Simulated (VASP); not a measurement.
# Band gap of BiTeI: cutoff, mesh and cell, part 2 of 2

How far does the LDA gap of BiTeI depend on cutoff, mesh and cell? The starting structure is a computed structure from the Materials Project. Cell and atoms stay as given unless a step says otherwise.

VASP 6.6.1.

Results so far: reference 1.152 eV; cell and atoms relaxed by LDA 1.004 eV; no band path 1.201 eV.

## Step 5: Bands with a cutoff of 500 eV (continued)

Level of this step: LDA; plane waves and PAW (Bi_d, I, Te) (VASP).

From OUTCAR (step 5):

```text
  Total       -1.5947158     -1.5947158     -1.6791423      0.0000000      0.0000000     -0.0000000
  in kB      -21.1401953    -21.1401953    -22.2593872      0.0000000      0.0000000     -0.0000000
  external PRESSURE =     -21.5132592 kB  Pullay stress =       0.0000000 kB

 POSITION                                       TOTAL-FORCE (eV/Angst)
 -----------------------------------------------------------------------------------
      0.00000      0.00000      6.65454         0.000000     -0.000000      0.026318
     -0.00000      2.53785      1.52461        -0.000000     -0.000000     -0.178566
      2.19784      1.26893      4.96113         0.000000      0.000000      0.152249
 -----------------------------------------------------------------------------------
    total drift:                                0.000000     -0.000000      0.000061

  FREE ENERGIE OF THE ION-ELECTRON SYSTEM (eV)
  ---------------------------------------------------
  free  energy   TOTEN  =       -11.2854802230 eV

  energy  without entropy=      -11.2854802230  energy(sigma->0) =      -11.28548022

[... 1 part as in an earlier step ...]

[... 2 further parts left out ...]
[key lines of the parts left out:]
E-fermi :   3.5936
```

With a cutoff of 500 eV the gap is 1.152 eV, +0.000 eV from the reference.

## Step 6: Bands with an 8×8×4 mesh

Against step 2 the input has an 8×8×4 mesh.

Input file INCAR:

```
SYSTEM = BiTeI
PREC = Accurate
ENCUT = 350
EDIFF = 1E-06
NELM = 100
ISMEAR = 0
SIGMA = 0.03
LREAL = .FALSE.
ALGO = Normal
GGA = CA
NBANDS = 27
LORBIT = 11
LWAVE = .FALSE.
LCHARG = .FALSE.
KPAR = 4
```

Input file POSCAR:

```
BiTeI
1.0
    4.3956872641      0.0000000000      0.0000000000
   -2.1978436321      3.8067768378      0.0000000000
    0.0000000000      0.0000000000      7.2227183500
Bi I Te
1 1 1
Direct
    0.0000000000      0.0000000000      0.9213350900
    0.3333333333      0.6666666667      0.2110858600
    0.6666666667      0.3333333333      0.6868790400
```

Input file KPOINTS:

```
Automatic mesh
0
Gamma
8 8 4
0 0 0
```

Input file KPOINTS_OPT:

```
Line mode
10
Line-mode
Reciprocal
  0.00000000   0.00000000   0.00000000 GAMMA
  0.50000000   0.00000000   0.00000000 M

  0.50000000   0.00000000   0.00000000 M
  0.33333333   0.33333333   0.00000000 K

  0.33333333   0.33333333   0.00000000 K
  0.00000000   0.00000000   0.00000000 GAMMA

  0.00000000   0.00000000   0.00000000 GAMMA
  0.00000000   0.00000000   0.50000000 A

  0.00000000   0.00000000   0.50000000 A
  0.50000000   0.00000000   0.50000000 L

  0.50000000   0.00000000   0.50000000 L
  0.33333333   0.33333333   0.50000000 H

  0.33333333   0.33333333   0.50000000 H
  0.00000000   0.00000000   0.50000000 A

  0.50000000   0.00000000   0.50000000 L
  0.50000000   0.00000000   0.00000000 M

  0.33333333   0.33333333   0.00000000 K
  0.33333333   0.33333333   0.50000000 H
```

The projector-augmented-wave data sets are Bi_d, I and Te (LDA family, release 64).

Run with:

```console
$ mpirun -np 4 vasp_std
```

The program printed:

```text
[... set-up lines as in an earlier step ...]
 entering main loop
       N       E                     dE             d eps       ncg     rms          rms(c)
DAV:   1     0.187425147056E+03    0.18743E+03   -0.90944E+03  1898   0.749E+02
DAV:   2     0.625380306495E+01   -0.18117E+03   -0.17227E+03  2103   0.211E+02
DAV:   3    -0.109701798783E+02   -0.17224E+02   -0.17086E+02  2372   0.754E+01
DAV:   4    -0.115008303852E+02   -0.53065E+00   -0.53036E+00  2393   0.152E+01
[...]
DAV:  10    -0.112850503536E+02    0.82479E-05   -0.13443E-04  2404   0.504E-02    0.350E-02
DAV:  11    -0.112850514504E+02   -0.10968E-05   -0.14431E-05  2841   0.177E-02    0.134E-02
DAV:  12    -0.112850518239E+02   -0.37349E-06   -0.12752E-06  1633   0.526E-03
   1 F= -.11285052E+02 E0= -.11285052E+02  d E =-.395385E-17
 Start KPOINTS_OPT (optional k-point list driver)
k-point batch [1-35\90]
       N       E                     dE             ncg
DAV:   1    -0.451210433632E+03   -0.14249E+05     1890
DAV:   2    -0.689758499135E+04   -0.64464E+04     2145
DAV:   3    -0.751734193996E+04   -0.61976E+03     2280
DAV:   4    -0.753648502726E+04   -0.19143E+02     2346
DAV:   5    -0.753730009885E+04   -0.81507E+00     2719
DAV:   6    -0.753731213018E+04   -0.12031E-01     2430
DAV:   7    -0.753731249165E+04   -0.36147E-03     2719
DAV:   8    -0.753731249384E+04   -0.21886E-05     1867
DAV:   9    -0.753731249407E+04   -0.23297E-06     1465
[...]
k-point batch [71-90\90]
       N       E                     dE             ncg
DAV:   1     0.780661728720E+04   -0.14690E+05     1088
DAV:   2     0.424442725290E+04   -0.35622E+04     1220
DAV:   3     0.390898866367E+04   -0.33544E+03     1384
DAV:   4     0.389879745265E+04   -0.10191E+02     1386
DAV:   5     0.389844803572E+04   -0.34942E+00     1587
DAV:   6     0.389844412427E+04   -0.39115E-02     1450
DAV:   7     0.389844403683E+04   -0.87443E-04     1597
DAV:   8     0.389844403607E+04   -0.75088E-06     1058
```

It took 71 s on 4 MPI ranks of AMD EPYC 7R43, shared host; peak memory 0.82 GiB.

OUTCAR, selected parts (step 6):

```text
  Total       -1.7239011     -1.7239011     -1.7861570      0.0000000      0.0000000      0.0000000
  in kB      -22.8527274    -22.8527274    -23.6780169      0.0000000      0.0000000      0.0000000
  external PRESSURE =     -23.1278239 kB  Pullay stress =       0.0000000 kB

 POSITION                                       TOTAL-FORCE (eV/Angst)
 -----------------------------------------------------------------------------------
      0.00000      0.00000      6.65454         0.000000     -0.000000      0.037378
     -0.00000      2.53785      1.52461         0.000000      0.000000     -0.189704
      2.19784      1.26893      4.96113        -0.000000      0.000000      0.152326
 -----------------------------------------------------------------------------------
    total drift:                               -0.000000      0.000000     -0.000487

  FREE ENERGIE OF THE ION-ELECTRON SYSTEM (eV)
  ---------------------------------------------------
  free  energy   TOTEN  =       -11.2850518239 eV

  energy  without entropy=      -11.2850518239  energy(sigma->0) =      -11.28505182

[... 1 part as in an earlier step ...]

[... 2 further parts left out ...]
[key lines of the parts left out:]
E-fermi :   3.5385
```

With an 8×8×4 mesh the gap is 1.152 eV, +0.000 eV from the reference.

## Step 7: The runs compared

| run | gap (eV) | change (eV) | core minutes |
| --- | --- | --- | --- |
| reference | 1.152 | - | 4.61 |
| cell and atoms relaxed by LDA | 1.004 | -0.148 | 4.2 |
| no band path | 1.201 | 0.049 | 1.11 |
| a cutoff of 500 eV | 1.152 | 0.0 | 6.53 |
| an 8×8×4 mesh | 1.152 | 0.0 | 4.73 |

Core minutes are wall time times ranks of the run shown, on a shared host.

## Step 8: What came out

* reference gap: 1.152 eV
* gap with cell and atoms relaxed by LDA: 1.004 eV
* gap with no band path: 1.201 eV
* gap with a cutoff of 500 eV: 1.152 eV
* gap with an 8×8×4 mesh: 1.152 eV

In words: Among the runs that read a gap along the path, the one with cell and atoms relaxed by LDA moves it most, by -0.148 eV. On finer settings it changes by +0.000 eV with a cutoff of 500 eV and +0.000 eV with an 8×8×4 mesh, not denser along every axis. Read on the mesh alone, without a band path, the gap comes out +0.049 eV from the reference: such a gap is an upper bound, and here at least one band edge lies off the mesh points. The functional's own error isn't tested here. Further runs on this material are not shown.

[Lines on the potential files, build, host, timing and source positions are cut from VASP's logs without a mark.]

[Logs are printed without paths, hosts, clocks, repeated set-up lines and the standing remarks that a program may print on its own settings, such as how far it seeks lower states.]

[Hosts, paths, dates, database ids (printed as entryN), source tags and the programs' standing remarks are cut or masked in the printed files.]
